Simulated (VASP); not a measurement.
# Hf3Au (Pm-3m) in VASP: a series of runs

Runs on Hf3Au. Level: r2SCAN. Tasks: single point.

All numbers are computed with VASP 6.6.1; they aren't measurements. Logs are shortened: lines on timing, memory, paths and dates and some standing lists are left out, and cuts for length are marked.

### 1 The cell of the first run

The structure is cubic, space group Pm-3m (No. 221). Conventional cell: a = 4.238 Å, b = 4.238 Å, c = 4.238 Å, α = 90.00°, β = 90.00°, γ = 90.00°. Within 3.9 Å of Hf (site symmetry 4/mmm) lie 8 Hf at 3.00 Å and 4 Au at 3.00 Å. Within 3.9 Å of Au (site symmetry m-3m) lie 12 Hf at 3.00 Å.

### 2 Single point, r2SCAN (19.03 Å³/atom)

POSCAR reads:

```
Hf3Au
1.0
    4.2380949073      0.0000000000      0.0000000000
    0.0000000000      4.2380949073      0.0000000000
    0.0000000000      0.0000000000      4.2380949073
Hf Au
3 1
Direct
    0.5000000000      0.0000000000      0.0000000000
    0.0000000000      0.5000000000      0.0000000000
    0.0000000000      0.0000000000      0.5000000000
    0.5000000000      0.5000000000      0.5000000000
```

INCAR.step1 reads:

```
SYSTEM = Hf3Au
PREC = Accurate
ENCUT = 520
ISMEAR = 0
SIGMA = 0.1
LREAL = .FALSE.
LASPH = .TRUE.
NELM = 100
NBANDS = 28
GGA = PE
ALGO = Normal
EDIFF = 1E-4
LWAVE = .TRUE.
LCHARG = .FALSE.
```

INCAR.step2 reads:

```
SYSTEM = Hf3Au
PREC = Accurate
ENCUT = 520
EDIFF = 1E-6
ISMEAR = 0
SIGMA = 0.1
LREAL = .FALSE.
LASPH = .TRUE.
NELM = 100
ALGO = Normal
ISIF = 2
LWAVE = .FALSE.
LCHARG = .FALSE.
METAGGA = R2SCAN
LMIXTAU = .TRUE.
NBANDS = 28
ISTART = 1
```

KPOINTS reads:

```
Automatic mesh
0
G
  10 10 10
  0 0 0
```

Potentials or basis: VASP PAW PBE potentials, release 64 (Hf_pv, Au).

On the command line:

```sh
> cat potpaw_PBE.64/Hf_pv/POTCAR potpaw_PBE.64/Au/POTCAR > POTCAR
> cp INCAR.step1 INCAR
> mpirun -np 1 vasp_std > vasp.out
> cp INCAR.step2 INCAR
> mpirun -np 1 vasp_std > vasp.out
```

OUTCAR:

```text
SYSTEM = Hf3Au
   PREC = Accurate
   ENCUT = 520
   EDIFF = 1E-6
   ISMEAR = 0
   LREAL = .FALSE.
   LASPH = .TRUE.
   NELM = 100
   ISIF = 2
   METAGGA = R2SCAN
   ISTART = 1

 ion  position               nearest neighbor table
   1  0.500  0.000  0.000-   2 3.00   3 3.00   4 3.00   3 3.00   4 3.00   2 3.00   4 3.00   4 3.00
                             2 3.00   3 3.00   3 3.00   2 3.00
   2  0.000  0.500  0.000-   1 3.00   3 3.00   4 3.00   3 3.00   4 3.00   1 3.00   3 3.00   3 3.00
                             1 3.00   4 3.00   4 3.00   1 3.00
   3  0.000  0.000  0.500-   1 3.00   2 3.00   4 3.00   1 3.00   2 3.00   2 3.00   4 3.00   2 3.00
                             1 3.00   4 3.00   1 3.00   4 3.00
   4  0.500  0.500  0.500-   1 3.00   2 3.00   3 3.00   1 3.00   2 3.00   1 3.00   3 3.00   1 3.00
                             2 3.00   3 3.00   2 3.00   3 3.00

  LATTYP: Found a simple cubic cell.
 ALAT       =     4.2380949073

  Lattice vectors:

 A1 = (   4.2380949073,   0.0000000000,   0.0000000000)
 A2 = (   0.0000000000,   4.2380949073,   0.0000000000)
 A3 = (   0.0000000000,   0.0000000000,   4.2380949073)

Analysis of symmetry for initial positions (statically):
=====================================================================
 Subroutine PRICEL returns:
 Original cell was already a primitive cell.

 Routine SETGRP: Setting up the symmetry group for a
 simple cubic supercell.

 Subroutine GETGRP returns: Found 48 space group operations
 (whereof 48 operations were pure point group operations)
 out of a pool of 48 trial point group operations.

The static configuration has the point symmetry O_h .

Analysis of symmetry for dynamics (positions and initial velocities):
=====================================================================
 Subroutine PRICEL returns:
 Original cell was already a primitive cell.

 Routine SETGRP: Setting up the symmetry group for a
 simple cubic supercell.

 Subroutine GETGRP returns: Found 48 space group operations
 (whereof 48 operations were pure point group operations)
 out of a pool of 48 trial point group operations.

The dynamic configuration has the point symmetry O_h .

 Subroutine INISYM returns: Found 48 space group operations
 (whereof 48 operations are pure point group operations),
 and found     1 'primitive' translations

----------------------------------------------------------------------------------------

                                     Primitive cell

  volume of cell :      76.1223

  direct lattice vectors                    reciprocal lattice vectors
     4.238094907  0.000000000  0.000000000     0.235955075  0.000000000  0.000000000
     0.000000000  4.238094907  0.000000000     0.000000000  0.235955075  0.000000000
     0.000000000  0.000000000  4.238094907     0.000000000  0.000000000  0.235955075

  length of vectors
     4.238094907  4.238094907  4.238094907     0.235955075  0.235955075  0.235955075

  position of ions in fractional coordinates (direct lattice)
     0.500000000  0.000000000  0.000000000
     0.000000000  0.500000000  0.000000000
     0.000000000  0.000000000  0.500000000
     0.500000000  0.500000000  0.500000000

  ion indices of the primitive-cell ions
   primitive index   ion index
                 1           1
                 2           2
                 3           3
                 4           4

----------------------------------------------------------------------------------------

 KPOINTS: Automatic mesh

Automatic generation of k-mesh.
 Grid dimensions read from file:
 generate k-points for:   10   10   10

 Generating k-lattice:

  Cartesian coordinates                     Fractional coordinates (reciprocal lattice)
     0.023595507  0.000000000  0.000000000     0.100000000  0.000000000  0.000000000
     0.000000000  0.023595507  0.000000000     0.000000000  0.100000000  0.000000000
     0.000000000  0.000000000  0.023595507     0.000000000  0.000000000  0.100000000

  Length of vectors
     0.023595507  0.023595507  0.023595507

  Shift w.r.t. Gamma in fractional coordinates (k-lattice)
     0.000000000  0.000000000  0.000000000

 Subroutine IBZKPT returns following result:
 ===========================================

 Found     56 irreducible k-points:

 Following reciprocal coordinates:
            Coordinates               Weight
  0.000000  0.000000  0.000000      1.000000
  0.100000  0.000000  0.000000      6.000000
  0.200000  0.000000  0.000000      6.000000
  0.300000  0.000000  0.000000      6.000000
  0.400000  0.000000  0.000000      6.000000
  0.500000  0.000000  0.000000      3.000000
[... 16 lines left out ...]
  0.200000  0.100000  0.100000     24.000000
  0.300000  0.100000  0.100000     24.000000
 [... further k-points ...]
   k-points           NKPTS =     56   k-points in BZ     NKDIM =     56   number of bands    NBANDS=     28
   number of dos      NEDOS =    301   number of ions     NIONS =      4
   total plane-waves  NPLWV =  32768
   dimension x,y,z NGX =    32 NGY =   32 NGZ =   32
   dimension x,y,z NGXF=    64 NGYF=   64 NGZF=   64
   ions per type =               3   1
   NGX,Y,Z   is equivalent  to a cutoff of  12.55, 12.55, 12.55 a.u.
   NGXF,Y,Z  is equivalent  to a cutoff of  25.11, 25.11, 25.11 a.u.
 SYSTEM =  Hf3Au
   PREC   = accura    normal or accurate (medium, high low for compatibility)
   ISTART =      1    job   : 0-new  1-cont  2-samecut
   ICHARG =      0    charge: 1-file 2-atom 10-const
   ISPIN  =      1    spin polarized calculation?
   LNONCOLLINEAR =      F non collinear calculations
   LSORBIT =      F    spin-orbit coupling
   LASPH  =      T    aspherical Exc in radial PAW
   ENCUT  =  520.0 eV  38.22 Ry    6.18 a.u.   7.88  7.88  7.88*2*pi/ulx,y,z
   NELM   =    100;   NELMIN=  2; NELMDL=  0     # of ELM steps
   EDIFF  = 0.1E-05   stopping-criterion for ELM
   LREAL  =      F    real-space projection
   EDIFFG = 0.1E-04   stopping-criterion for IOM
   NSW    =      0    number of steps for IOM
   IBRION =     -1    ionic relax: 0-MD 1-quasi-New 2-CG
   NFREE  =      0    steps in history (QN), initial steepest desc. (CG)
   ISIF   =      2    stress and relaxation
   ISYM   =      2    0-nonsym 1-usesym 2-fastsym
   POTIM  = 0.5000    time-step for ionic-motion
   TEBEG  =    0.0;   TEEND  =   0.0 temperature during run
   PSTRESS=    0.0 pullay stress
   NELECT =      41.0000    total number of electrons
   NUPDOWN=      -1.0000    fix difference up-down
   EMIN   =  10.00;   EMAX   =-10.00  energy-range for DOS
   EFERMI =   0.00;   METHOD = LEGACY
   ISMEAR =     0;   SIGMA  =   0.10  broadening in eV -4-tet -1-fermi 0-gaus
   EFERMI_NEDOS =   21; number of points for ismear=-14 and -15
   IALGO  =     38    algorithm
   IMIX   =      4    mixing-type and parameters
     AMIX     =   0.40;   BMIX     =  1.00
     AMIX_MAG =   1.60;   BMIX_MAG =  1.00
  volume/ion in A,a.u.               =      19.03       128.42
  Fermi-wavevector in a.u.,A,eV,Ry     =   1.331983  2.517083 24.139177  1.774179
  Thomas-Fermi vector in A             =   2.460953
   LORBIT       =      0    0 simple, 1 ext, 2 COOP (PROOUT), +10 PAW based schemes
   METAGGA = R2SCAN    functional components
   LHFCALC =     F    Hartree Fock is set to
   AEXX    =    0.0000 exact exchange contribution
   IVDW    =     0    specifies the selected vdW correction
   LEPSILON=     F    determine dielectric tensor
   LRPA    =     F    only Hartree local field effects (RPA)
 non-spin polarized calculation
 Gauss-broadening in eV      SIGMA  =   0.10
  energy-cutoff  :      520.00
  volume of cell :       76.12
 maximum number of plane-waves:      2103
 NGX is ok and might be reduce to    32
   NGX = 15   NGY = 15   NGZ = 15

 number of electron      40.9999993 magnetization

 Free energy of the ion-electron system (eV)
  ---------------------------------------------------
  ext. energy  EPLUGINS =         0.00000000
  ---------------------------------------------------
  free energy    TOTEN  =      -186.70074612 eV

  energy without entropy =     -186.66864754  energy(sigma->0) =     -186.68469683

 E-fermi :   6.4356     XC(G=0): -13.0724

 val. band max:        6.4140379883   @ k =   0.5000   0.3000   0.0000
 cond. band min:       6.4459092356   @ k =   0.3000   0.2000   0.1000
 fundamental gap:      0.0318712473
 Fermi energy:         6.4356375855

 k-point     1 :       0.0000    0.0000    0.0000
  band No.  band energies     occupation
      1     -25.3704      2.00000
      2     -25.3704      2.00000
      3     -25.3704      2.00000
      4     -24.8195      2.00000
      5     -24.8195      2.00000
      6     -24.8195      2.00000
[... 20 lines left out ...]
     27      11.1376      0.00000
     28      12.8084      0.00000

 k-point     2 :       0.1000    0.0000    0.0000
  band No.  band energies     occupation
      1     -25.3578      2.00000
      2     -25.3578      2.00000
      3     -25.3521      2.00000
      4     -24.8242      2.00000
      5     -24.8242      2.00000
      6     -24.8218      2.00000
[... 20 lines left out ...]
     27      11.3672      0.00000
     28      12.4505      0.00000

 k-point     3 :       0.2000    0.0000    0.0000
  band No.  band energies     occupation
      1     -25.3225      2.00000
      2     -25.3225      2.00000
      3     -25.2985      2.00000
      4     -24.8390      2.00000
      5     -24.8390      2.00000
      6     -24.8281      2.00000
[... 20 lines left out ...]
     27      11.4499      0.00000
     28      11.4897      0.00000

 k-point     4 :       0.3000    0.0000    0.0000
  band No.  band energies     occupation
      1     -25.2718      2.00000
      2     -25.2718      2.00000
      3     -25.2134      2.00000
      4     -24.8645      2.00000
      5     -24.8645      2.00000
      6     -24.8358      2.00000
[... 578 lines left out ...]
     27      11.6342      0.00000
     28      12.2510      0.00000

 k-point    23 :       0.2000    0.1000    0.1000
  band No.  band energies     occupation
      1     -25.3736      2.00000
      2     -25.2693      2.00000
      3     -25.2309      2.00000
      4     -24.8877      2.00000
      5     -24.8603      2.00000
      6     -24.7749      2.00000
[... 20 lines left out ...]
     27      11.3931      0.00000
     28      11.7773      0.00000

 k-point    24 :       0.3000    0.1000    0.1000
  band No.  band energies     occupation
      1     -25.3370      2.00000
      2     -25.2197      2.00000
      3     -25.1534      2.00000
      4     -24.9330      2.00000
      5     -24.8808      2.00000
      6     -24.7630      2.00000
[... 20 lines left out ...]
     27      10.8092      0.00000
     28      11.4865      0.00000

 [... further k-points ...]
[... 5 lines left out ...]
  --------------------------------------------------------------------------------------
  -------------------------------------------------------------------------------------
  Total        3.9025787      3.9025787      3.9025787      0.0000000      0.0000000     -0.0000000
  in kB       82.1391516     82.1391516     82.1391516      0.0000000      0.0000000     -0.0000000
  external PRESSURE =      82.1391516 kB  Pullay stress =       0.0000000 kB

 VOLUME and BASIS-vectors are now :
 -----------------------------------------------------------------------------
  energy-cutoff  :      520.00
  volume of cell :       76.12
      direct lattice vectors                 reciprocal lattice vectors
     4.238094907  0.000000000  0.000000000     0.235955075  0.000000000  0.000000000
     0.000000000  4.238094907  0.000000000     0.000000000  0.235955075  0.000000000
     0.000000000  0.000000000  4.238094907     0.000000000  0.000000000  0.235955075

 POSITION                                       TOTAL-FORCE (eV/Angst)
 -----------------------------------------------------------------------------------
      2.11905      0.00000      0.00000         0.000000      0.000000      0.000000
      0.00000      2.11905      0.00000         0.000000      0.000000      0.000000
      0.00000      0.00000      2.11905         0.000000      0.000000      0.000000
      2.11905      2.11905      2.11905         0.000000      0.000000      0.000000
 -----------------------------------------------------------------------------------
    total drift:                                0.000000      0.000000     -0.000000

  FREE ENERGIE OF THE ION-ELECTRON SYSTEM (eV)
  ---------------------------------------------------
  free  energy   TOTEN  =      -186.7007461236 eV

  energy  without entropy=     -186.6686475408  energy(sigma->0) =     -186.68469683
```

It took 2.8 min on 1 thread of AMD EPYC 9R45 (Zen 5), shared host; peak memory 0.23 GiB.

What came out:

| Property | Result |
| --- | --- |
| Free energy | -186.7007 eV |
| Pressure | 8.2 GPa |
| Band gap on the k mesh | zero (an odd number of electrons rules out a gap without spin polarisation) |

Caveat: the cell stands under pressure; the PAW data sets were made with another functional, which shifts forces and pressure a little; spin-orbit coupling is left out, which moves the levels of the heavy elements.

(Part 1 of 2 ends here.)

The gap in the log of VASP goes by the Fermi energy; the results here count the filled bands.